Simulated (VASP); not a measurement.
Set up this calculation in VASP 6.6.1, as the native input.

| Property | Result |
| --- | --- |
| Task | single point |
| Functional | BLYP |
| Potentials or basis | VASP PAW PBE potentials, release 64 (Sc_sv, Si) |
| Cutoff | 520 eV |
| k mesh | 5 × 5 × 5 |
| Occupations | methfessel-paxton, width 0.1 eV |
| Spin | no spin polarisation |
| Dipole correction | no |
| Further INCAR settings | ALGO = Fast; EDIFF = 1e-06; NBANDS = 16 |

The structure of ScSi2 lies in POSCAR:

```
ScSi2
1.0
    3.6600000000      0.0000000000      0.0000000000
   -1.8300000000      3.1696529779      0.0000000000
    0.0000000000      0.0000000000      3.8700000000
Sc Si
1 2
Direct
   -0.0008452766     -0.0165462908      0.0043764858
    0.6714583263      0.3496155597      0.4912067183
    0.3317761307      0.6737784909      0.4984043928
```

These files were run (other wordings do the same):

INCAR

```
  PREC = Accurate
  ENCUT = 520
  EDIFF = 1E-6
  ISMEAR = 1
  SIGMA = 0.1
  LREAL = False
  LASPH = True
  NELM = 100
  ALGO = Fast
  ISIF = 2
  LWAVE = False
  LCHARG = False
  GGA = B5
  ALDAX = 1.0
  AGGAX = 1.0
  AGGAC = 1.0
  ALDAC = 0.0
  NBANDS = 16
```

KPOINTS

```
Automatic mesh
0
Gamma
  5 5 5
```

Potentials or basis: VASP PAW PBE potentials, release 64 (Sc_sv, Si).

Command:

```bash
$ cat potpaw_PBE.64/Sc_sv/POTCAR potpaw_PBE.64/Si/POTCAR > POTCAR
$ mpirun -np 1 vasp_std > vasp.out
```

Results of the run:

```yaml
Pressure: 30.1 GPa
Largest_force: 0.855 eV/Å
Band_gap_on_the_k_mesh: none (metal or under the smearing width)
```

Caveat: the k mesh is coarse (spacing up to 0.40 Å⁻¹), so the values aren't converged; the pressure on the cell as given is tens of GPa; the PAW data sets were made with another functional, which shifts forces and pressure a little.

It took 33 s on 1 thread of Intel(R) Xeon(R) 6975P-C (Granite Rapids), on a shared host, peak memory 0.18 GiB.
